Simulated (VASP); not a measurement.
Write the native input for VASP 6.6.1 that does the following.

* Task: single point
* Functional: PBE
* Potentials or basis: VASP PAW PBE potentials, release 64 (Cu, Pd)
* Cutoff: 520 eV
* k mesh: 12 × 12 × 12
* Occupations: fermi-dirac, width 0.15 eV
* Spin: no spin polarisation
* Dipole correction: no
* Further INCAR settings: ALGO = Fast; EDIFF = 1e-07; NBANDS = 30

The structure of Cu3Pd lies in POSCAR:

```
Cu3Pd
1.0
    3.7207827322      0.0000000000      0.0000000000
    0.0000000000      3.7207827322      0.0000000000
    0.0000000000      0.0000000000      3.7207827322
Cu Pd
3 1
Direct
    0.0000000000      0.5000000000      0.5000000000
    0.5000000000      0.0000000000      0.5000000000
    0.5000000000      0.5000000000      0.0000000000
    0.0000000000      0.0000000000      0.0000000000
```

The cell isn't the ideal one: cell and atoms relaxed tightly for response.

These files were run (other wordings do the same):

INCAR

```
PREC = Accurate ; ENCUT = 520
EDIFF = 1E-7 ; ISMEAR = -1
SIGMA = 0.15 ; LREAL = F
LASPH = T ; NELM = 100
ALGO = Fast ; ISIF = 2
LWAVE = F ; LCHARG = F
GGA = PE ; NBANDS = 30
```

KPOINTS

```
regular mesh
0
Gamma
  12 12 12
```

Potentials or basis: VASP PAW PBE potentials, release 64 (Cu, Pd).

The run is started by

```console
$ cat potpaw_PBE.64/Cu/POTCAR potpaw_PBE.64/Pd/POTCAR > POTCAR
$ mpirun -np 1 vasp_std > vasp.out
```

Results of the run:

The pressure is 0.3 GPa and the band gap on the k mesh is none (metal or under the smearing width).

It took 3.3 min on 1 thread of Intel(R) Xeon(R) Platinum 8488C (Sapphire Rapids), with other jobs on the host, peak memory 0.23 GiB.
